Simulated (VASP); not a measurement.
# Au (Fm-3m) in VASP: single point with LDA

Aim: the single point of Au with LDA.

All numbers are computed with VASP 6.6.1; they aren't measurements. Logs are shortened: lines on timing, memory, paths and dates and some standing lists are left out, and cuts for length are marked.

### Step 1. The cell of the first run

Symmetry: Fm-3m, No. 225, cubic system. Conventional cell: a = 4.070 Å, b = 4.070 Å, c = 4.070 Å, α = 90.00°, β = 90.00°, γ = 90.00°. Au (site symmetry m-3m) has 12 Au at 2.88 Å within 3.8 Å.

### Step 2. Single point, LDA, non-collinear spin, zero start, spin-orbit coupling

INCAR

```
PREC = Accurate ; ENCUT = 520
EDIFF = 1E-6 ; ISMEAR = -1
SIGMA = 0.05 ; LREAL = F
LASPH = T ; NELM = 150
ALGO = Normal ; ISIF = 2
LWAVE = F ; LCHARG = F
LNONCOLLINEAR = T ; MAGMOM = 0 0 0
LORBIT = 11 ; LSORBIT = T
GGA_COMPAT = F ; LORBMOM = T
LMAXMIX = 4 ; GGA = CA
NBANDS = 22
```

KPOINTS

```
regular mesh
0
Gamma
  18 18 18
```

POSCAR

```
Au
1.0
    0.0000000000      2.0350000000      2.0350000000
    2.0350000000      0.0000000000      2.0350000000
    2.0350000000      2.0350000000      0.0000000000
Au
1
Direct
    0.0000000000      0.0000000000      0.0000000000
```

Potentials or basis: VASP PAW LDA potentials, release 64 (Au).

Launch:

```console
$ cat potpaw_LDA.64/Au/POTCAR > POTCAR
$ mpirun -np 1 vasp_ncl > vasp.out
```

OUTCAR:

```text
PREC = Accurate
   ENCUT = 520
   EDIFF = 1E-6
   ISMEAR = -1
   LREAL = F
   LASPH = T
   NELM = 150
   ISIF = 2
   LNONCOLLINEAR = T
   LORBIT = 11
   LSORBIT = T
   GGA = CA

 ion  position               nearest neighbor table
   1  0.000  0.000  0.000-

  LATTYP: Found a face centered cubic cell.
 ALAT       =     4.0700000000

  Lattice vectors:

 A1 = (   0.0000000000,   2.0350000000,   2.0350000000)
 A2 = (   2.0350000000,   0.0000000000,   2.0350000000)
 A3 = (   2.0350000000,   2.0350000000,   0.0000000000)

Analysis of symmetry for initial positions (statically):
=====================================================================
 Subroutine PRICEL returns:
 Original cell was already a primitive cell.

 Routine SETGRP: Setting up the symmetry group for a
 face centered cubic supercell.

 Subroutine GETGRP returns: Found 48 space group operations
 (whereof 48 operations were pure point group operations)
 out of a pool of 48 trial point group operations.

The static configuration has the point symmetry O_h .

Analysis of symmetry for dynamics (positions and initial velocities):
=====================================================================
 Subroutine PRICEL returns:
 Original cell was already a primitive cell.

 Routine SETGRP: Setting up the symmetry group for a
 face centered cubic supercell.

 Subroutine GETGRP returns: Found 48 space group operations
 (whereof 48 operations were pure point group operations)
 out of a pool of 48 trial point group operations.

The dynamic configuration has the point symmetry O_h .

Analysis of structural, dynamic, and magnetic symmetry:
=====================================================================
 Subroutine PRICEL returns:
 Original cell was already a primitive cell.

 Routine SETGRP: Setting up the symmetry group for a
 face centered cubic supercell.

 Subroutine GETGRP returns: Found 48 space group operations
 (whereof 48 operations were pure point group operations)
 out of a pool of 48 trial point group operations.

The overall configuration has the point symmetry O_h .

 Subroutine INISYM returns: Found 48 space group operations
 (whereof 48 operations are pure point group operations),
 and found     1 'primitive' translations

----------------------------------------------------------------------------------------

                                     Primitive cell

  volume of cell :      16.8548

  direct lattice vectors                    reciprocal lattice vectors
     0.000000000  2.035000000  2.035000000    -0.245700246  0.245700246  0.245700246
     2.035000000  0.000000000  2.035000000     0.245700246 -0.245700246  0.245700246
     2.035000000  2.035000000  0.000000000     0.245700246  0.245700246 -0.245700246

  length of vectors
     2.877924599  2.877924599  2.877924599     0.425565309  0.425565309  0.425565309

  position of ions in fractional coordinates (direct lattice)
     0.000000000  0.000000000  0.000000000

  ion indices of the primitive-cell ions
   primitive index   ion index
                 1           1

----------------------------------------------------------------------------------------

 KPOINTS: regular mesh

Automatic generation of k-mesh.
 Grid dimensions read from file:
 generate k-points for:   18   18   18

 Generating k-lattice:

  Cartesian coordinates                     Fractional coordinates (reciprocal lattice)
    -0.013650014  0.013650014  0.013650014     0.055555556  0.000000000  0.000000000
     0.013650014 -0.013650014  0.013650014     0.000000000  0.055555556  0.000000000
     0.013650014  0.013650014 -0.013650014     0.000000000  0.000000000  0.055555556

  Length of vectors
     0.023642517  0.023642517  0.023642517

  Shift w.r.t. Gamma in fractional coordinates (k-lattice)
     0.000000000  0.000000000  0.000000000

 Subroutine IBZKPT returns following result:
 ===========================================

 Found    195 irreducible k-points:

 Following reciprocal coordinates:
            Coordinates               Weight
  0.000000  0.000000  0.000000      1.000000
  0.055556  0.000000  0.000000      8.000000
  0.111111  0.000000  0.000000      8.000000
  0.166667  0.000000  0.000000      8.000000
  0.222222  0.000000  0.000000      8.000000
  0.277778  0.000000  0.000000      8.000000
[... 16 lines left out ...]
 -0.277778  0.055556  0.000000     24.000000
 -0.222222  0.055556  0.000000     24.000000
 [... further k-points ...]
   k-points           NKPTS =    195   k-points in BZ     NKDIM =    195   number of bands    NBANDS=     22
   number of dos      NEDOS =    301   number of ions     NIONS =      1
   total plane-waves  NPLWV =  13824
   dimension x,y,z NGX =    24 NGY =   24 NGZ =   24
   dimension x,y,z NGXF=    48 NGYF=   48 NGZF=   48
   ions per type =               1
   NGX,Y,Z   is equivalent  to a cutoff of  13.86, 13.86, 13.86 a.u.
   NGXF,Y,Z  is equivalent  to a cutoff of  27.73, 27.73, 27.73 a.u.
 SYSTEM =  unknown system
   PREC   = accura    normal or accurate (medium, high low for compatibility)
   ISTART =      0    job   : 0-new  1-cont  2-samecut
   ICHARG =      2    charge: 1-file 2-atom 10-const
   ISPIN  =      1    spin polarized calculation?
   LNONCOLLINEAR =      T non collinear calculations
   LSORBIT =      T    spin-orbit coupling
   LASPH  =      T    aspherical Exc in radial PAW
   ENCUT  =  520.0 eV  38.22 Ry    6.18 a.u.   5.35  5.35  5.35*2*pi/ulx,y,z
   NELM   =    150;   NELMIN=  2; NELMDL= -5     # of ELM steps
   EDIFF  = 0.1E-05   stopping-criterion for ELM
   LREAL  =      F    real-space projection
   EDIFFG = 0.1E-04   stopping-criterion for IOM
   NSW    =      0    number of steps for IOM
   IBRION =     -1    ionic relax: 0-MD 1-quasi-New 2-CG
   NFREE  =      0    steps in history (QN), initial steepest desc. (CG)
   ISIF   =      2    stress and relaxation
   ISYM   =      2    0-nonsym 1-usesym 2-fastsym
   POTIM  = 0.5000    time-step for ionic-motion
   TEBEG  =    0.0;   TEEND  =   0.0 temperature during run
   PSTRESS=    0.0 pullay stress
   NELECT =      11.0000    total number of electrons
   NUPDOWN=      -1.0000    fix difference up-down
   EMIN   =  10.00;   EMAX   =-10.00  energy-range for DOS
   EFERMI =   0.00;   METHOD = LEGACY
   ISMEAR =    -1;   SIGMA  =   0.05  broadening in eV -4-tet -1-fermi 0-gaus
   EFERMI_NEDOS =   21; number of points for ismear=-14 and -15
   IALGO  =     38    algorithm
   IMIX   =      4    mixing-type and parameters
     AMIX     =   0.40;   BMIX     =  1.00
     AMIX_MAG =   1.60;   BMIX_MAG =  1.00
  volume/ion in A,a.u.               =      16.85       113.74
  Fermi-wavevector in a.u.,A,eV,Ry     =   1.420032  2.683470 27.436005  2.016489
  Thomas-Fermi vector in A             =   2.540990
   LORBIT       =     11    0 simple, 1 ext, 2 COOP (PROOUT), +10 PAW based schemes
   GGA     = CA    functional components
   LHFCALC =     F    Hartree Fock is set to
   AEXX    =    0.0000 exact exchange contribution
   IVDW    =     0    specifies the selected vdW correction
   LEPSILON=     F    determine dielectric tensor
   LRPA    =     F    only Hartree local field effects (RPA)
  energy-cutoff  :      520.00
  volume of cell :       16.85
 maximum number of plane-waves:       934
 NGX is ok and might be reduce to    24
   NGX = 11   NGY = 11   NGZ = 11

 number of electron      11.0000000 magnetization       0.0000000      0.0000000      0.0000000

 number of electron      10.9999999 magnetization       0.0000000      0.0000000     -0.0000000

 number of electron      10.9999999 magnetization      -0.0000000     -0.0000000      0.0000000

 Free energy of the ion-electron system (eV)
  ---------------------------------------------------
  ext. energy  EPLUGINS =         0.00000000
  ---------------------------------------------------
  free energy    TOTEN  =        -4.74348188 eV

  energy without entropy =       -4.74102167  energy(sigma->0) =       -4.74225178

 E-fermi :   9.5044     XC(G=0): -13.0532

 val. band max:        9.4851747476   @ k =   0.5000   0.1667   0.0556
 cond. band min:       9.5252433079   @ k =   0.5000   0.2778   0.1111
 fundamental gap:      0.0400685603
 Fermi energy:         9.5044234285

 k-point     1 :       0.0000    0.0000    0.0000
  band No.  band energies     occupation
      1      -0.5585      1.00000
      2      -0.5585      1.00000
      3       4.0752      1.00000
      4       4.0752      1.00000
      5       4.0752      1.00000
      6       4.0752      1.00000
[... 14 lines left out ...]
     21      33.0387      0.00000
     22      33.0387      0.00000

 k-point     2 :       0.0556    0.0000    0.0000
  band No.  band energies     occupation
      1      -0.4500      1.00000
      2      -0.4500      1.00000
      3       4.0757      1.00000
      4       4.0757      1.00000
      5       4.0932      1.00000
      6       4.0932      1.00000
[... 14 lines left out ...]
     21      33.5726      0.00000
     22      33.5726      0.00000

 k-point     3 :       0.1111    0.0000    0.0000
  band No.  band energies     occupation
      1      -0.1334      1.00000
      2      -0.1334      1.00000
      3       4.0699      1.00000
      4       4.0699      1.00000
      5       4.1366      1.00000
      6       4.1366      1.00000
[... 14 lines left out ...]
     21      32.9772      0.00000
     22      32.9772      0.00000
[... 476 lines left out ...]
 k-point    23 :      -0.2778    0.0556    0.0000
  band No.  band energies     occupation
      1       1.7091      1.00000
      2       1.7091      1.00000
      3       4.1272      1.00000
      4       4.1272      1.00000
      5       4.5448      1.00000
      6       4.5448      1.00000
[... 14 lines left out ...]
     21      31.1573      0.00000
     22      31.1573      0.00000

 k-point    24 :      -0.2222    0.0556    0.0000
  band No.  band energies     occupation
      1       1.2347      1.00000
      2       1.2347      1.00000
      3       4.0679      1.00000
      4       4.0679      1.00000
      5       4.2658      1.00000
      6       4.2658      1.00000
[... 14 lines left out ...]
     21      31.0822      0.00000
     22      31.0822      0.00000

 [... further k-points ...]
[... 5 lines left out ...]
  --------------------------------------------------------------------------------------
  -------------------------------------------------------------------------------------
  Total       -0.3815250     -0.3815250     -0.3815250      0.0000000      0.0000000      0.0000000
  in kB      -36.2668925    -36.2668925    -36.2668925      0.0000000      0.0000000      0.0000000
  external PRESSURE =     -36.2668925 kB  Pullay stress =       0.0000000 kB

 VOLUME and BASIS-vectors are now :
 -----------------------------------------------------------------------------
  energy-cutoff  :      520.00
  volume of cell :       16.85
      direct lattice vectors                 reciprocal lattice vectors
     0.000000000  2.035000000  2.035000000    -0.245700246  0.245700246  0.245700246
     2.035000000  0.000000000  2.035000000     0.245700246 -0.245700246  0.245700246
     2.035000000  2.035000000  0.000000000     0.245700246  0.245700246 -0.245700246

 POSITION                                       TOTAL-FORCE (eV/Angst)
 -----------------------------------------------------------------------------------
      0.00000      0.00000      0.00000        -0.000000      0.000000     -0.000000
 -----------------------------------------------------------------------------------
    total drift:                               -0.000000      0.000000      0.000000

  FREE ENERGIE OF THE ION-ELECTRON SYSTEM (eV)
  ---------------------------------------------------
  free  energy   TOTEN  =        -4.7434818843 eV

  energy  without entropy=       -4.7410216686  energy(sigma->0) =       -4.74225178

 orbital moment (x)

 # of ion     p       d       tot
 ----------------------------------------
  1         0.000   0.000   0.000
 ----------------------------------------
            0.000   0.000   0.000

 orbital moment (y)

 # of ion     p       d       tot
 ----------------------------------------
  1         0.000  -0.000  -0.000
 ----------------------------------------
            0.000  -0.000  -0.000

 orbital moment (z)

 # of ion     p       d       tot
 ----------------------------------------
  1         0.000   0.000   0.000
 ----------------------------------------
            0.000   0.000   0.000

 Spin-Orbit-Coupling matrix elements

 Ion:    1  E_soc:     -0.6010744
 l=   1
     0.0000000    -0.0276233    -0.0276233
    -0.0276233     0.0000000    -0.0276233
    -0.0276233    -0.0276233     0.0000000
 l=   2
     0.0000000    -0.0158227     0.0000000    -0.0158227    -0.0567331
    -0.0158227     0.0000000    -0.0425498    -0.0158227    -0.0141833
     0.0000000    -0.0425498     0.0000000    -0.0425498     0.0000000
    -0.0158227    -0.0158227    -0.0425498     0.0000000    -0.0141833
    -0.0567331    -0.0141833     0.0000000    -0.0141833     0.0000000
 l=   3
     0.0000000     0.0000000     0.0000000     0.0000000     0.0000000     0.0000000     0.0000000
     0.0000000     0.0000000     0.0000000     0.0000000     0.0000000     0.0000000     0.0000000
     0.0000000     0.0000000     0.0000000     0.0000000     0.0000000     0.0000000     0.0000000
     0.0000000     0.0000000     0.0000000     0.0000000     0.0000000     0.0000000     0.0000000
     0.0000000     0.0000000     0.0000000     0.0000000     0.0000000     0.0000000     0.0000000
     0.0000000     0.0000000     0.0000000     0.0000000     0.0000000     0.0000000     0.0000000
     0.0000000     0.0000000     0.0000000     0.0000000     0.0000000     0.0000000     0.0000000

 total charge

# of ion       s       p       d       tot
------------------------------------------
    1        0.547   0.383   8.736   9.666

 magnetization (x)

# of ion       s       p       d       tot
------------------------------------------
    1       -0.000   0.000   0.000  -0.000

 magnetization (y)

# of ion       s       p       d       tot
------------------------------------------
    1        0.000  -0.000   0.000   0.000

 magnetization (z)

# of ion       s       p       d       tot
------------------------------------------
    1       -0.000   0.000   0.000  -0.000
```

Wall time 69 s (1 thread of Intel Xeon Platinum 8488C (Sapphire Rapids), shared host); peak memory 0.23 GiB.

Results:

| Quantity | Value |
| --- | --- |
| Free energy | -4.7435 eV |
| Pressure | -3.6 GPa |
| Net moment | 0.00 μB per cell |
| Valence electrons inside the program's atomic spheres | Au 9.67 |

Moments on the atoms (μB; x, y, z):
```
Au  0.00 0.00 0.00
```

Caveat: the cell stands under tension.
